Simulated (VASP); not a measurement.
# CeIn5Rh: structure and properties in VASP

Aim: relax CeIn5Rh with r2SCAN + U, compute its properties on that cell and hold them against experiment. The steps: relaxing cell and atoms (r2SCAN + U) and single point with fields (r2SCAN + U). The start is a computed cell from the Materials Project.

Program: VASP 6.6.1. Level of theory: r2SCAN, DFT+U (Ce f 6 eV, Rh d 4 eV), spin-polarised from a ferromagnetic start; plane waves and PAW (Ce, In_d, Rh_pv). Results are calculated unless marked as measured.

**What experiment says.**

For CeRhIn5, tetragonal HoCoGa5-type (In self-flux grown platelet, 1.9 K), “Magnetic structure of CeRhIn5 under magnetic field” (2007, arxiv:0704.1187) gives, by single-crystal neutron diffraction: lattice constant a 4.638 Å [no uncertainty printed; low-temperature value at 1.9 K, in the magnetically ordered state]; lattice constant c 7.521 Å [no uncertainty printed; low-temperature value at 1.9 K, in the magnetically ordered state].

## Step 1: Starting point

Before any relaxation, the start is as follows. The structure is tetragonal, space group P4/mmm (No. 123). Conventional cell: a = 4.696 Å, b = 4.696 Å, c = 7.536 Å, α = 90.00°, β = 90.00°, γ = 90.00°. Nearest to Ce lie 12 In at 3.28 to 3.32 Å. Nearest to In lie 8 In at 3.28 Å and 4 Ce at 3.32 Å. Nearest to In lie 2 Rh at 2.77 Å and 7 In at 2.94 to 3.32 Å and 2 Ce at 3.28 Å. Nearest to Rh lie 8 In at 2.77 Å. Farther neighbours are not listed.

Coordinates:

```cif
data_structure
_symmetry_space_group_name_H-M 'P4/mmm'
_symmetry_Int_Tables_number 123
_cell_length_a 4.6955
_cell_length_b 4.6955
_cell_length_c 7.5362
_cell_angle_alpha 90.000
_cell_angle_beta 90.000
_cell_angle_gamma 90.000
_cell_volume 166.16
loop_
_atom_site_label
_atom_site_type_symbol
_atom_site_symmetry_multiplicity
_atom_site_Wyckoff_symbol
_atom_site_fract_x
_atom_site_fract_y
_atom_site_fract_z
_atom_site_occupancy
Ce1 Ce 1 a 0.00000 0.00000 0.00000 1
In1 In 1 c 0.50000 0.50000 0.00000 1
In2 In 4 i 0.50000 0.00000 0.69518 1
Rh1 Rh 1 b 0.00000 0.00000 0.50000 1
```

## Step 2: Relaxing cell and atoms (r2SCAN + U)

The start need not lie at this functional's minimum. ISIF = 3 frees volume, shape and positions, and EDIFFG sets the threshold on forces and stress at which the search stops. r2SCAN adds the kinetic-energy density, costs more than a GGA and is run with LASPH. A Hubbard U penalises fractional filling of the localised shell, which semilocal functionals favour.

Contents of INCAR:

```
SYSTEM = CeIn5Rh
PREC = Accurate
ENCUT = 400
EDIFF = 1E-06
NELM = 150
ISMEAR = 1
SIGMA = 0.2
LREAL = .FALSE.
ALGO = Normal
METAGGA = R2SCAN
LASPH = .TRUE.
NBANDS = 61
ISPIN = 2
MAGMOM = 1 0 0 0 0 0 0.6
LDAU = .TRUE.
LDAUTYPE = 2
LDAUL = 3 -1 2
LDAUU = 6 0 4
LDAUJ = 0 0 0
LDAUPRINT = 1
LMAXMIX = 6
AMIX = 0.2
BMIX = 1E-04
AMIX_MAG = 0.8
BMIX_MAG = 1E-04
LORBIT = 11
LWAVE = .FALSE.
LCHARG = .FALSE.
KPAR = 4
IBRION = 2
NSW = 60
ISIF = 3
EDIFFG = -0.01
```

Contents of POSCAR:

```
CeIn5Rh
1.0
    4.6955009100      0.0000000000      0.0000000000
    0.0000000000      4.6955009100      0.0000000000
    0.0000000000      0.0000000000      7.5362368000
Ce In Rh
1 5 1
Direct
    0.0000000000      0.0000000000      0.0000000000
    0.5000000000      0.5000000000      0.0000000000
    0.5000000000      0.0000000000      0.6951825500
    0.0000000000      0.5000000000      0.3048174500
    0.5000000000      0.0000000000      0.3048174500
    0.0000000000      0.5000000000      0.6951825500
    0.0000000000      0.0000000000      0.5000000000
```

Contents of KPOINTS:

```
Automatic mesh
0
Gamma
5 5 3
0 0 0
```

The projector-augmented-wave data sets are Ce, In_d and Rh_pv (PBE family, release 64).

Command:

```bash
> mpirun -np 4 vasp_std
```

The log of the run:

```text
[banner, memory and clock lines left out]
running    4 mpi-ranks, on    1 nodes
 distrk:  each k-point on    1 cores,    4 groups
 distr:  one band on    1 cores,    1 groups

 POSCAR found type information on POSCAR CeInRh
 POSCAR found :  3 types and       7 ions
|                                                                             |
|               ----> ADVICE to this user running VASP <----                  |
|                                                                             |
|     You enforced a specific xc type in the INCAR file but a different       |
|     [... a line on the potential file left out ...]
|     I HOPE YOU KNOW WHAT YOU ARE DOING!                                     |
|                                                                             |

 LDA part: xc-table for (None), standard interpolation
 POSCAR, INCAR and KPOINTS ok, starting setup
 FFT: planning ... GRIDC
 FFT: planning ... GRID_SOFT
 FFT: planning ... GRID
 WAVECAR not read
 entering main loop
       N       E                     dE             d eps       ncg     rms          rms(c)
DAV:   1     0.922360946863E+03    0.92236E+03   -0.36728E+04  2933   0.183E+03
DAV:   2     0.254846658105E+01   -0.91981E+03   -0.86336E+03  2928   0.494E+02
DAV:   3    -0.173661355633E+03   -0.17621E+03   -0.16625E+03  3284   0.228E+02
DAV:   4    -0.187527655649E+03   -0.13866E+02   -0.13666E+02  3686   0.656E+01
DAV:   5    -0.188273163772E+03   -0.74551E+00   -0.74323E+00  5464   0.122E+01    0.164E+01
DAV:   6    -0.165777453600E+03    0.22496E+02   -0.91241E+00  3821   0.276E+01    0.957E+00
DAV:   7    -0.165545811891E+03    0.23164E+00   -0.17948E+00  3807   0.123E+01    0.625E+00
DAV:   8    -0.165806030552E+03   -0.26022E+00   -0.92559E-01  3529   0.566E+00    0.830E+00
DAV:   9    -0.165860362619E+03   -0.54332E-01   -0.20631E-01  4489   0.225E+00    0.839E+00
DAV:  10    -0.165826534081E+03    0.33829E-01   -0.48015E-02  5169   0.628E-01    0.754E+00
DAV:  11    -0.165891510243E+03   -0.64976E-01   -0.23797E+00  4648   0.475E+00    0.777E+00
DAV:  12    -0.165863432335E+03    0.28078E-01   -0.79746E-02  3271   0.157E+00    0.761E+00
DAV:  13    -0.165813114064E+03    0.50318E-01   -0.16092E-01  3998   0.175E+00    0.735E+00
DAV:  14    -0.166299898682E+03   -0.48678E+00   -0.38616E+00  4120   0.334E+00    0.624E+00
DAV:  15    -0.166204269468E+03    0.95629E-01   -0.31144E-01  4311   0.275E+00    0.550E+00
DAV:  16    -0.166092375936E+03    0.11189E+00   -0.10430E-01  4471   0.141E+00    0.513E+00
DAV:  17    -0.165732298757E+03    0.36008E+00   -0.37262E-01  4317   0.196E+00    0.217E+00
DAV:  18    -0.165780498956E+03   -0.48200E-01   -0.60125E-02  4472   0.110E+00    0.118E+00
DAV:  19    -0.165844781042E+03   -0.64282E-01   -0.88149E-02  4361   0.168E+00    0.272E+00
DAV:  20    -0.165820942661E+03    0.23838E-01   -0.58765E-01  3899   0.123E+00    0.172E+00
DAV:  21    -0.165826566631E+03   -0.56240E-02   -0.13069E-02  3622   0.584E-01    0.178E+00
DAV:  22    -0.165801351575E+03    0.25215E-01   -0.19156E-02  4427   0.679E-01    0.136E+00
DAV:  23    -0.165792308581E+03    0.90430E-02   -0.20277E-02  4406   0.350E-01    0.102E+00
DAV:  24    -0.165794688319E+03   -0.23797E-02   -0.39521E-02  4280   0.309E-01    0.484E-01
DAV:  25    -0.165807983676E+03   -0.13295E-01   -0.10735E-02  4102   0.423E-01    0.560E-01
DAV:  26    -0.165812407831E+03   -0.44242E-02   -0.45450E-03  4188   0.212E-01    0.416E-01
DAV:  27    -0.165813908555E+03   -0.15007E-02   -0.80930E-04  4510   0.256E-01    0.409E-01
DAV:  28    -0.165819301274E+03   -0.53927E-02   -0.12683E-02  4441   0.544E-01    0.210E-01
DAV:  29    -0.165818454138E+03    0.84714E-03   -0.12313E-02  4008   0.346E-01    0.122E-01
DAV:  30    -0.165819355407E+03   -0.90127E-03   -0.12981E-03  4539   0.171E-01    0.102E-01
DAV:  31    -0.165819632148E+03   -0.27674E-03   -0.38586E-04  4511   0.709E-02    0.229E-01
DAV:  32    -0.165819857207E+03   -0.22506E-03   -0.19329E-03  4199   0.162E-01    0.579E-02
DAV:  33    -0.165819937005E+03   -0.79798E-04   -0.24269E-04  4269   0.880E-02    0.271E-02
DAV:  34    -0.165819947822E+03   -0.10816E-04   -0.94256E-05  4272   0.401E-02    0.529E-02
DAV:  35    -0.165819950339E+03   -0.25175E-05   -0.10382E-05  3547   0.194E-02    0.628E-02
DAV:  36    -0.165819947297E+03    0.30420E-05   -0.51833E-07  1949   0.457E-03    0.628E-02
DAV:  37    -0.165819947002E+03    0.29526E-06   -0.15526E-07  1564   0.249E-03
   1 F= -.16581995E+03 E0= -.16581652E+03  d E =-.165820E+03  mag=     0.0012
 curvature:   0.00 expect dE= 0.000E+00 dE for cont linesearch  0.000E+00
 trial: gam= 0.00000 g(F)=  0.113E-02 g(S)=  0.554E-01 ort = 0.000E+00 (trialstep = 0.100E+01)
 search vector abs. value=  0.565E-01
 bond charge predicted
       N       E                     dE             d eps       ncg     rms          rms(c)
DAV:   1    -0.167612847479E+03   -0.17929E+01   -0.34793E+01  3570   0.507E+01    0.109E+01
DAV:   2    -0.166311960830E+03    0.13009E+01   -0.62796E+00  3514   0.142E+01    0.543E+00
DAV:   3    -0.166302063842E+03    0.98970E-02   -0.47992E+00  3824   0.772E+00    0.543E+00
DAV:   4    -0.165948375018E+03    0.35369E+00   -0.14136E+00  4036   0.588E+00    0.296E+00
DAV:   5    -0.166515699413E+03   -0.56732E+00   -0.31129E+00  4120   0.639E+00    0.529E+00
DAV:   6    -0.166104671198E+03    0.41103E+00   -0.13541E-01  4276   0.180E+00    0.567E+00
DAV:   7    -0.167151030349E+03   -0.10464E+01   -0.12627E+00  4671   0.272E+00    0.406E+00
DAV:   8    -0.167462669308E+03   -0.31164E+00   -0.12254E-01  4451   0.251E+00    0.251E+00
DAV:   9    -0.167505312097E+03   -0.42643E-01   -0.52422E-02  4528   0.120E+00    0.171E+00
DAV:  10    -0.167494518122E+03    0.10794E-01   -0.88479E-02  4751   0.161E+00    0.893E-01
DAV:  11    -0.167498825225E+03   -0.43071E-02   -0.45538E-02  4473   0.920E-01    0.606E-01
DAV:  12    -0.167513986964E+03   -0.15162E-01   -0.11099E-02  4738   0.583E-01    0.239E-01
DAV:  13    -0.167515764850E+03   -0.17779E-02   -0.36964E-03  4026   0.433E-01    0.197E-01
DAV:  14    -0.167517196524E+03   -0.14317E-02   -0.11598E-03  4771   0.261E-01    0.110E-01
DAV:  15    -0.167517598934E+03   -0.40241E-03   -0.60133E-04  4829   0.135E-01    0.590E-02
DAV:  16    -0.167517623683E+03   -0.24749E-04   -0.14898E-04  4057   0.509E-02    0.468E-02
DAV:  17    -0.167517585705E+03    0.37977E-04   -0.52877E-05  3343   0.529E-02    0.429E-02
DAV:  18    -0.167517598481E+03   -0.12776E-04   -0.20203E-05  3245   0.393E-02    0.228E-02
DAV:  19    -0.167517596100E+03    0.23805E-05   -0.98742E-06  3292   0.190E-02    0.185E-02
DAV:  20    -0.167517596128E+03   -0.27105E-07   -0.61598E-06  3455   0.996E-03
   2 F= -.16751760E+03 E0= -.16752003E+03  d E =-.169765E+01  mag=     1.0220
[... from here on, the cycles between the ionic steps are left out ...]
   3 F= -.16754659E+03 E0= -.16754923E+03  d E =-.172665E+01  mag=     1.0151
   4 F= -.16754824E+03 E0= -.16755085E+03  d E =-.172829E+01  mag=     1.0146
   5 F= -.16754870E+03 E0= -.16755127E+03  d E =-.172875E+01  mag=     1.0144
   6 F= -.16754871E+03 E0= -.16755127E+03  d E =-.172876E+01  mag=     1.0144
   7 F= -.16755161E+03 E0= -.16755428E+03  d E =-.290250E-02  mag=     1.0131
   8 F= -.16755241E+03 E0= -.16755514E+03  d E =-.369963E-02  mag=     1.0114
   9 F= -.16755256E+03 E0= -.16755528E+03  d E =-.384948E-02  mag=     1.0119
  10 F= -.16755292E+03 E0= -.16755551E+03  d E =-.361955E-03  mag=     1.0110
  11 F= -.16755318E+03 E0= -.16755583E+03  d E =-.623894E-03  mag=     1.0113
 curvature:  -0.35 expect dE=-0.171E-04 dE for cont linesearch -0.308E-05
 ZBRENT: interpolating
 opt :   0.5654  next Energy=  -167.553183 (dE=-0.627E-03)
 bond charge predicted
       N       E                     dE             d eps       ncg     rms          rms(c)
DAV:   1    -0.167553256338E+03   -0.75421E-04   -0.19324E-03  3541   0.390E-01    0.683E-02
DAV:   2    -0.167553201461E+03    0.54877E-04   -0.25380E-04  3845   0.116E-01    0.340E-02
DAV:   3    -0.167553184198E+03    0.17262E-04   -0.49687E-05  4188   0.868E-02    0.252E-02
DAV:   4    -0.167553173344E+03    0.10855E-04   -0.49309E-05  4062   0.644E-02    0.987E-03
DAV:   5    -0.167553173820E+03   -0.47609E-06   -0.16443E-06  2545   0.125E-02
  12 F= -.16755317E+03 E0= -.16755583E+03  d E =-.617094E-03  mag=     1.0113
 curvature:  -0.33 expect dE=-0.155E-04 dE for cont linesearch -0.169E-05
 trial: gam=-0.02577 g(F)=  0.185E-04 g(S)=  0.291E-04 ort = 0.113E-03 (trialstep = 0.919E+00)
 search vector abs. value=  0.434E-04
 reached required accuracy - stopping structural energy minimisation
```

Wall time 13 min (4 MPI ranks of Intel Xeon 6975P-C (Granite Rapids), shared host); peak memory 1.6 GiB; 52 min of CPU time.

The logs omit lines about the potential files and the build; timing stands in the text.

(Part 1 of 3 ends here.)

[Lines on the potential files, build, host, timing and source positions are cut from VASP's logs without a mark.]

[Logs are printed without paths, hosts, clocks, repeated set-up lines and the standing remarks that a program may print on its own settings, such as how far it seeks lower states.]

[Hosts, paths, dates, database ids (printed as entryN), source tags and the programs' standing remarks are cut or masked in the printed files.]

[A measured line is paired with the nearest computed mode of its activity, which favours agreement.]

[In band tables of VASP the shares of atoms and orbitals are scaled to a sum of 1 inside the atoms' spheres.]
